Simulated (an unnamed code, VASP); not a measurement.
# PrBi in two plane-wave programs, part 2 of 2

One calculation is typed for both programs; each brings its own data sets and cutoff. How far apart do they land?  The cell comes out of the VASP series on this material, whose earlier steps may have relaxed, scaled or displaced it; both programs get it as it stands.

VASP 6.6.1 and the unnamed code.

So far: The structure; VASP: relaxation of cell and atoms, PBEsol with D3(BJ).

In doubt: a part-filled 4f shell, where there is one, can sit in one of many states, so energies may not be the lowest and differences between runs may mislead; derivatives with an open 4f shell can jump between states, which bears on forces and vibrations.

## (3) the unnamed code: relaxation of cell and atoms, PBEsol with D3(BJ)

Level of this step: the unnamed code beside VASP: Kohn-Sham DFT, plane waves, PBEsol with D3(BJ) (unnamed code).

The unnamed code runs on its default PAW (the set named soft_2) files.

The same cell, functional, mesh and smearing now go to the unnamed code, which takes its cutoff from its data sets.

Input file input.yaml:

```yaml
crystal:
  lattice:
    - [0.0, 3.1551138831, 3.1551138831]
    - [3.1551138831, 0.0, 3.1551138831]
    - [3.1551138831, 3.1551138831, 0.0]
  atoms:
    - { symbol: Bi, position: [0.5, 0.5, 0.5] }
    - { symbol: Pr, position: [0.0, 0.0, 0.0], spin: 2.0 }
hamiltonian:
  xc: pbesol
  pseudopotentials: { kind: paw }
  dispersion: d3bj
magnetization:
  spin_polarized: true
kpoints:
  mp_grid: { grid: [12, 12, 12] }
scf:
  occupations: { method: methfessel_paxton, width: 0.15 }
relax:
  f_tol: 0.01
  max_steps: 60
  cell: { stress_tol: 0.05 }
output:
  forces: true
  stress: true
```

Launch:

```
$ dft run input.yaml --threads 4 --pin off --max-ram 9216MiB --backend cpu --events-out ev --progress --plain --runs-dir out
```

Numbers of over 12 decimals in the logs are rounded to 6 here.

What it wrote:

```text
Warning: where an SCF of this run starts from atoms to list the orders of its open shells, Pr (site 1, from 0) starts with 2.02 μB on its 4f shell, in the place of the 2.00 μB that the deck gives it: an open f shell starts with all that it can hold by Hund's first rule. To start from spheres of the given moment, type scf.initial_density.shell_occupations: []
band count auto-derived: 23 (N_el = 28.0; filled up to band 14; 19 by the electrons, moments and atoms)
Engine: dft, aarch64-unknown-linux-gnu
Pseudopotentials: kind: paw
Pseudopotential: Bi, paw, valence charge 15, recommended cutoff 420 eV (normal), Bi.paw
Pseudopotential: Pr, paw, valence charge 13, recommended cutoff 420 eV (normal), Pr.paw
Functional definition: PBEsol
  exchange = pbesol_x
  correlation = pbesol_c
Crystal: 2 atoms, lattice volume = 62.817 Å³
Basis set: ecut = 420 eV, 1243 PW (Γ), exchange–correlation on 60×60×60 points (8 copies of the dense FFT grid, shifted against one another)
Bands: 23, of which v1, the nominal top of the filled ones, is band 14 counted from 1 (13 counted from 0)
Symmetry: 48 space group operations
Space group: Fm-3m (ITA 225), of the structure as read, at distance tolerance 4.0e-5 Å
Magnetic group: BNS 225.116 (UNI 1618), of the structure as read, at distance tolerance 4.0e-5 Å
k-points: 72 of 1728
Non-local potential: Bi, projectors of the file, l = 0: 2, l = 1: 2, l = 2: 2, l = 3: 2
Non-local potential: Pr, projectors of the file, l = 0: 3, l = 1: 2, l = 2: 2, l = 3: 3
PAW form: soft (Blöchl's): semilocal exchange-correlation on the pseudo side does not see the compensation charge
PAW frozen core: Bi, regenerated for the run's functional, and the local potential with it (the file was generated under x = pbe(κ = 0.804, μ = 0.219515), c = pbe(β = 0.066725))
PAW frozen core: Pr, regenerated for the run's functional, and the local potential with it (the file was generated under x = pbe(κ = 0.804, μ = 0.219515), c = pbe(β = 0.066725))
PAW one-centre angular grid: Bi, 590 points (default); XC on 64 Gauss nodes
PAW one-centre angular grid: Pr, 590 points (default); XC on 64 Gauss nodes
Initial density: superposition of atomic densities (chi_scale 0.1, normalization cell, long waves kept (reshape's long-wave potential 0.00 eV rms))
Starting moments: Σ|m| = 2 μB on 1 of 2 sites
Initial wavefunctions: pseudopotential atomic-orbital guess
Functional: x = pbesol(κ = 0.804, μ = 0.123457), c = pbesol(β = 0.046)
SCF iter   1: F=—  HF=-19086.292411 eV  |F-HF|=—  |Δ(HF+E_count)|=         —  Δρ=3.64e-2 (↑3.64e-2 ↓3.19e-2)  dr2=2.25e0  dr2_m=4.24e-1  M=2.052 μB ∫|m|=2.154 μB  β_m=0.30  ethr=3.10e-3  ⟨swp⟩=5.2  Hψ=13439  notcnv=0
Mixer restart at iter 1: flushing history
preconditioner: auto → Kerker (q_TF=auto, 2.385 Å⁻¹)  [metal: Δε(μ)=0.002 eV  Ē_g=14.809 eV  σ=0.150 eV  W_gap=0.01  n_scr=14 (ndim 8)  ℏωp=23.9 eV  f_vac=0.000  D(μ)=17.14/eV (n_scr^D=338)]
spin=Collinear: Kerker preconditioning applied to the charge; magnetization (m = ρ↑ − ρ↓) channel mixes plain (no charge-response kernel on spin).
SCF iter   2: F=—  HF=-19086.193924 eV  |F-HF|=—  |Δ(HF+E_count)|=   9.85e-2  Δρ=2.47e-2 (↑2.47e-2 ↓2.19e-2)  dr2=1.06e0  dr2_m=1.96e-1  M=2.028 μB ∫|m|=2.148 μB  β_m=0.59  ethr=3.10e-3  ⟨swp⟩=2.5  Hψ=6319  notcnv=0  defer=193
SCF iter   3: F=—  HF=-19086.148298 eV  |F-HF|=—  |Δ(HF+E_count)|=   4.56e-2  Δρ=7.04e-3 (↑7.04e-3 ↓3.20e-3)  dr2=4.90e-2  dr2_m=6.67e-3  M=2.008 μB ∫|m|=2.169 μB  β_m=0.79  ethr=3.10e-3  ⟨swp⟩=2.7  Hψ=6929  notcnv=0  defer=197
SCF iter   4: F=—  HF=-19086.176595 eV  |F-HF|=—  |Δ(HF+E_count)|=   2.83e-2  Δρ=4.12e-3 (↑4.12e-3 ↓1.13e-3)  dr2=4.87e-3  dr2_m=2.38e-3  M=2.004 μB ∫|m|=2.173 μB  β_m=0.90  ethr=1.75e-4  ⟨swp⟩=2.2  Hψ=6784  notcnv=0  defer=195
SCF iter   5: F=—  HF=-19086.184315 eV  |F-HF|=—  |Δ(HF+E_count)|=   7.72e-3  Δρ=1.27e-3 (↑1.27e-3 ↓4.85e-4)  dr2=9.34e-4  dr2_m=2.24e-4  M=2.007 μB ∫|m|=2.168 μB  β_m=0.80  ethr=1.74e-5  ⟨swp⟩=2.0  Hψ=6078  notcnv=0  defer=196
SCF iter   6: F=—  HF=-19087.001961 eV  |F-HF|=—  |Δ(HF+E_count)|=         —  Δρ=2.74e-2 (↑2.74e-2 ↓4.84e-4)  dr2=5.86e-2  dr2_m=1.09e-1  M=2.004 μB ∫|m|=2.159 μB  β_m=1.00  ethr=3.34e-6  ⟨swp⟩=2.1  Hψ=5173  notcnv=0  defer=196
Mixer restart at iter 6: flushing history
SCF iter   7: F=—  HF=-19086.174431 eV  |F-HF|=—  |Δ(HF+E_count)|=   8.28e-1  Δρ=2.20e-3 (↑2.20e-3 ↓6.49e-4)  dr2=1.74e-3  dr2_m=5.96e-4  M=2.007 μB ∫|m|=2.171 μB  β_m=0.80  ethr=1.79e-4  ⟨swp⟩=2.0  Hψ=6402  notcnv=0  defer=196
SCF iter   8: F=—  HF=-19086.174530 eV  |F-HF|=—  |Δ(HF+E_count)|=   9.89e-5  Δρ=6.36e-4 (↑6.36e-4 ↓2.51e-4)  dr2=2.35e-4  dr2_m=3.52e-5  M=2.004 μB ∫|m|=2.167 μB  β_m=0.74  ethr=6.21e-6  ⟨swp⟩=2.0  Hψ=6567  notcnv=0  defer=196
SCF iter   9: F=—  HF=-19086.174531 eV  |F-HF|=—  |Δ(HF+E_count)|=         —  Δρ=2.35e-4 (↑2.35e-4 ↓1.16e-4)  dr2=2.26e-5  dr2_m=3.69e-6  M=2.004 μB ∫|m|=2.168 μB  ethr=8.40e-7  ⟨swp⟩=2.0  Hψ=5850  notcnv=0  defer=195
Mixer restart at iter 9: flushing history
SCF iter  10: F=—  HF=-19086.187628 eV  |F-HF|=—  |Δ(HF+E_count)|=         —  Δρ=2.65e-4 (↑2.65e-4 ↓1.75e-4)  dr2=1.58e-4  dr2_m=4.20e-6  M=2.006 μB ∫|m|=2.167 μB  β_m=0.74  ethr=3.34e-6  ⟨swp⟩=5.1  Hψ=9837  notcnv=0  defer=160
SCF iter  11: F=—  HF=-19086.187674 eV  |F-HF|=—  |Δ(HF+E_count)|=   4.63e-5  Δρ=1.48e-4 (↑1.48e-4 ↓9.89e-5)  dr2=4.76e-5  dr2_m=1.22e-6  M=2.006 μB ∫|m|=2.166 μB  β_m=0.87  ethr=5.64e-7  ⟨swp⟩=1.6  Hψ=5368  notcnv=0  defer=159
SCF iter  12: F=—  HF=-19086.187701 eV  |F-HF|=—  |Δ(HF+E_count)|=   2.75e-5  Δρ=6.63e-5 (↑6.63e-5 ↓3.03e-5)  dr2=6.57e-6  dr2_m=3.64e-7  M=2.005 μB ∫|m|=2.165 μB  β_m=0.92  ethr=1.70e-7  ⟨swp⟩=2.0  Hψ=5380  notcnv=0  defer=159
SCF iter  13: F=—  HF=-19086.140158 eV  |F-HF|=—  |Δ(HF+E_count)|=         —  Δρ=6.74e-4 (↑6.74e-4 ↓1.84e-5)  dr2=7.39e-5  dr2_m=6.62e-5  M=2.004 μB ∫|m|=2.171 μB  β_m=0.92  ethr=2.35e-8  ⟨swp⟩=2.0  Hψ=5555  notcnv=0  defer=159
Mixer restart at iter 13: flushing history
iteration 13: the input's own smearing fills from here on; a Gaussian of 0.15 eV has filled iterations ahead of it
SCF iter  14: F=—  HF=-19086.140457 eV  |F-HF|=—  |Δ(HF+E_count)|=   2.99e-4  S|Δr|=    0.00e0  Δρ=4.94e-4 (↑4.94e-4 ↓6.67e-5)  dr2=2.05e-4  dr2_m=2.72e-5  M=2.006 μB ∫|m|=2.175 μB  β_m=0.93  ethr=2.35e-8  ⟨swp⟩=2.0  Hψ=5432  notcnv=0  defer=159
SCF iter  15: F=—  HF=-19086.140568 eV  |F-HF|=—  |Δ(HF+E_count)|=   1.10e-4  S|Δr|=    0.00e0  Δρ=1.06e-3 (↑1.06e-3 ↓1.05e-4)  dr2=9.16e-4  dr2_m=1.34e-4  M=2.003 μB ∫|m|=2.168 μB  β_m=0.61  ethr=2.35e-8  ⟨swp⟩=3.0  Hψ=6560  notcnv=0  defer=159  recentre
SCF iter  16: F=—  HF=-19086.140433 eV  |F-HF|=—  |Δ(HF+E_count)|=   1.35e-4  S|Δr|=    0.00e0  Δρ=2.53e-5 (↑2.53e-5 ↓1.13e-5)  dr2=5.33e-7  dr2_m=8.62e-8  M=2.005 μB ∫|m|=2.173 μB  β_m=0.80  ethr=2.35e-8  ⟨swp⟩=3.0  Hψ=6067  notcnv=0  defer=159
SCF iter  17: F=-19086.140434 eV  HF=-19086.140434 eV  |F-HF|=3.88e-8  |Δ(HF+E_count)|=   3.22e-7  S|Δr|=    0.00e0  Δρ=7.37e-6 (↑7.37e-6 ↓1.42e-6)  dr2=5.08e-8  dr2_m=6.48e-9  M=2.005 μB ∫|m|=2.174 μB  ethr=3.57e-10  ⟨swp⟩=3.0  Hψ=11969  notcnv=0
SCF 1 converged in 17 iterations: F = -19086.140434 eV  dr2 = 5.08e-8
  greatest PAW one-centre occupation: 0.987 electrons in one spin orbital (limit 2), on the Pr atom at site 1 (counted from 0), in its partial waves of l = 0
relax step   1: F+E_penalty+E_count = -19086.14043360 eV  Δ(F+E_penalty+E_count) = +0.000e0 eV  max|allowed force component| = 2.167e-28 eV/Å  Δτ_max = 0.0000 Å  P = +0.187 GPa  Ω = 62.817 Å³  (17 SCF iters, dr2 threshold 1.00e-7 eV, accepted)
[...]
relax step   2: F+E_penalty+E_count = -19086.14042161 eV  Δ(F+E_penalty+E_count) = +1.200e-5 eV  max|allowed force component| = 3.103e-29 eV/Å  Δτ_max = 0.0000 Å  P = -0.112 GPa  Ω = 63.160 Å³  energy of the carried Pulay correction = -9.165e-5 eV  (5 SCF iters, dr2 threshold 8.75e-8 eV, accepted)
[...]
relax step   3: F+E_penalty+E_count = -19086.14050147 eV  Δ(F+E_penalty+E_count) = -7.986e-5 eV  max|allowed force component| = 1.321e-29 eV/Å  Δτ_max = 0.0000 Å  P = -0.000 GPa  Ω = 63.031 Å³  energy of the carried Pulay correction = -5.721e-5 eV  (5 SCF iters, dr2 threshold 3.16e-8 eV, accepted)
[...]
relax step   4: F+E_penalty+E_count = -19086.14055909 eV  Δ(F+E_penalty+E_count) = -5.762e-5 eV  max|allowed force component| = 1.519e-29 eV/Å  Δτ_max = 0.0000 Å  P = +0.000 GPa  Ω = 63.031 Å³  stress off target by 4.03e-4 GPa  SCF on the basis re-selected at this cell (its energy is not comparable with the rows above)  (6 SCF iters)
basis re-selected at this cell: Δ(F+E_penalty+E_count) = -5.762e-5 eV, ΔP = +0.000 GPa vs the last step (what re-selecting the basis moved, of the pressure what is left beyond the Pulay correction that the steps carried, after the strain that the cell walked since its last selection, with what the two solves' SCF thresholds leave and, on support functions, any second-order correction that the steps lacked; it is no m [...]
SCF converged after 6 iterations
Stability not checked: this state was not tested for a lower state beside it, because cold or Methfessel-Paxton smearing, or corrected tetrahedra, fill the levels in a way that the test cannot read (fill_not_monotonic; see scf.lower_state_search)
Magnetization: 2.0059 μB (15.0030 up, 12.9970 down)
Absolute magnetization: 2.1762 μB (∫|ρ↑−ρ↓|, with the PAW one-centre terms)
Spin contamination: 0.0368 ħ² per cell (⟨S²⟩ above its minimum at these occupations)
Per-site moments (μB) at R_I (Å): [(-0.067939, 1.302963), (2.012779, 1.302963)]
Free energy (F): -19086.140559 eV
Harris-Foulkes:  -19086.140559 eV  (|F-HF|=3.64e-12)
Internal energy: -19086.126685 eV  (E = F + TS)
E sigma→0 (E₀):  -19086.137091 eV
Entropy (-TS):   -0.013874 eV (-6.937 meV/atom)
Fermi energy:    11.723803 eV
--- Per-component energies (eV) ---
  E_band       = -95.257757
  E_kinetic    = 649.655327
  E_local      = -2073.765469  (includes V_loc(G=0)·N_el)
  E_nonlocal   = 624.964588
  E_hartree    = 692.206297
  E_xc         = -372.506966
  E_vxc        = -389.474939  (∫ρ·V_xc dr)
  E_paw        = -16062.905419  (= ΣΔE_a)
  E_vpaw       = -291.049475  (= ΣTr[D̂ρ^β])
  E_aug_tail   = -0.000471  (compensation charges beyond the density's cutoff)
  E_ewald      = -2543.122308
  E_disp       = -1.037502  (pairwise vdW)
  E_core_change = 0.385238  (= ΣΔE_core)
  E_smearing   = -0.013874  (= −TS)
  E_closure    = 0.000000  (closes the sum)
  Σ components = -19086.140559   (vs F -19086.140559, Δ=0.00e0)
--- Forces (eV/Å), atoms counted from 1 ---
  atom   1  Bi     0.00000000    -0.00000000     0.00000000
  atom   2  Pr    -0.00000000     0.00000000    -0.00000000
  max |Σ_I F_I| component: 2.85e-29 eV/Å
--- Stress (GPa, compression-positive) ---
        0.000403      -0.000000      -0.000000
       -0.000000       0.000403      -0.000000
       -0.000000       0.000000       0.000403
  P = ⅓ Tr σ = 0.0004 GPa (0.004 kbar)
--- Relaxed structure (3 steps of the walk, 3 accepted, 1 SCFs on fresh bases) ---
  F+E_penalty+E_count = -19086.14055909 eV   max|allowed force component| = 1.519e-29 eV/Å   (the final SCF, on the basis selected at the relaxed cell)
  cell:  # Å, volume = 63.0310 Å³
    - [0, 3.158698, 3.158698]
    - [3.158698, 0, 3.158698]
    - [3.158698, 3.158698, 0]
  atoms:
    - { symbol: Bi, position: [0.5, 0.5, 0.5] }
    - { symbol: Pr, position: [0, 0, 0] }
```

Wall time 11 s (4 threads of Arm Neoverse V2, shared host); peak memory 0.52 GiB; 39 s of CPU time.

## (4) Side by side

Known differences besides the PAW data sets themselves: both relaxations stop at a tolerance, which leaves soft axes loose, and VASP keeps its plane-wave basis; the cutoff is 420 eV in the unnamed code and 450 eV in VASP; the unnamed code makes its cores anew for this functional, VASP keeps those of its PBE data sets; VASP leaves aspherical gradient terms in its spheres out (LASPH is not set), the unnamed code keeps them; the unnamed code adds a Pulay correction to the stress that steers its cell, VASP none; site moments are counted in spheres of each program's own size. Total energies have different zeros and are not compared.

The two programs side by side:

| quantity | unnamed code | VASP | difference |
| --- | --- | --- | --- |
| volume (Å³) | 63.03 | 62.82 | +0.34 % |
| edge a after relaxation, in the typed setting (Å) | 4.467 | 4.462 | +0.11 % |
| total moment (μB) | 2.01 | 2.00 | +0.01 |
| moment on Pr2 (μB) | 2.01 | 1.91 | +0.11 |
| moment on Bi1 (μB) | -0.07 | -0.07 | 0.00 |

The walks stopped with 0.00 GPa left in the unnamed code and -0.01 GPa in VASP; each walk ends within a tolerance, so the volume difference is uncertain by about these residues over the bulk modulus, most in soft cells.

## (5) What came out

```yaml
difference_in_volume_relaxation_of_cell_and_atoms_pbesol_with_d3_bj: 0.34 %
```

In words: The difference in volume is 0.34 % (relaxation of cell and atoms, PBEsol with D3(BJ)), within the 1.2 % picked in this series as the mark of a large difference, as far as the stopping tolerances let one tell. Differences of this kind measure data sets and numerical settings, not the functional's error against experiment.

[Lines on the potential files, build, host, timing and source positions are cut from VASP's logs without a mark.]

[Logs are printed without paths, hosts, clocks, repeated set-up lines and the standing remarks that a program may print on its own settings, such as how far it seeks lower states.]

[Hosts, paths, dates, database ids (printed as entryN), source tags and the programs' standing remarks are cut or masked in the printed files.]
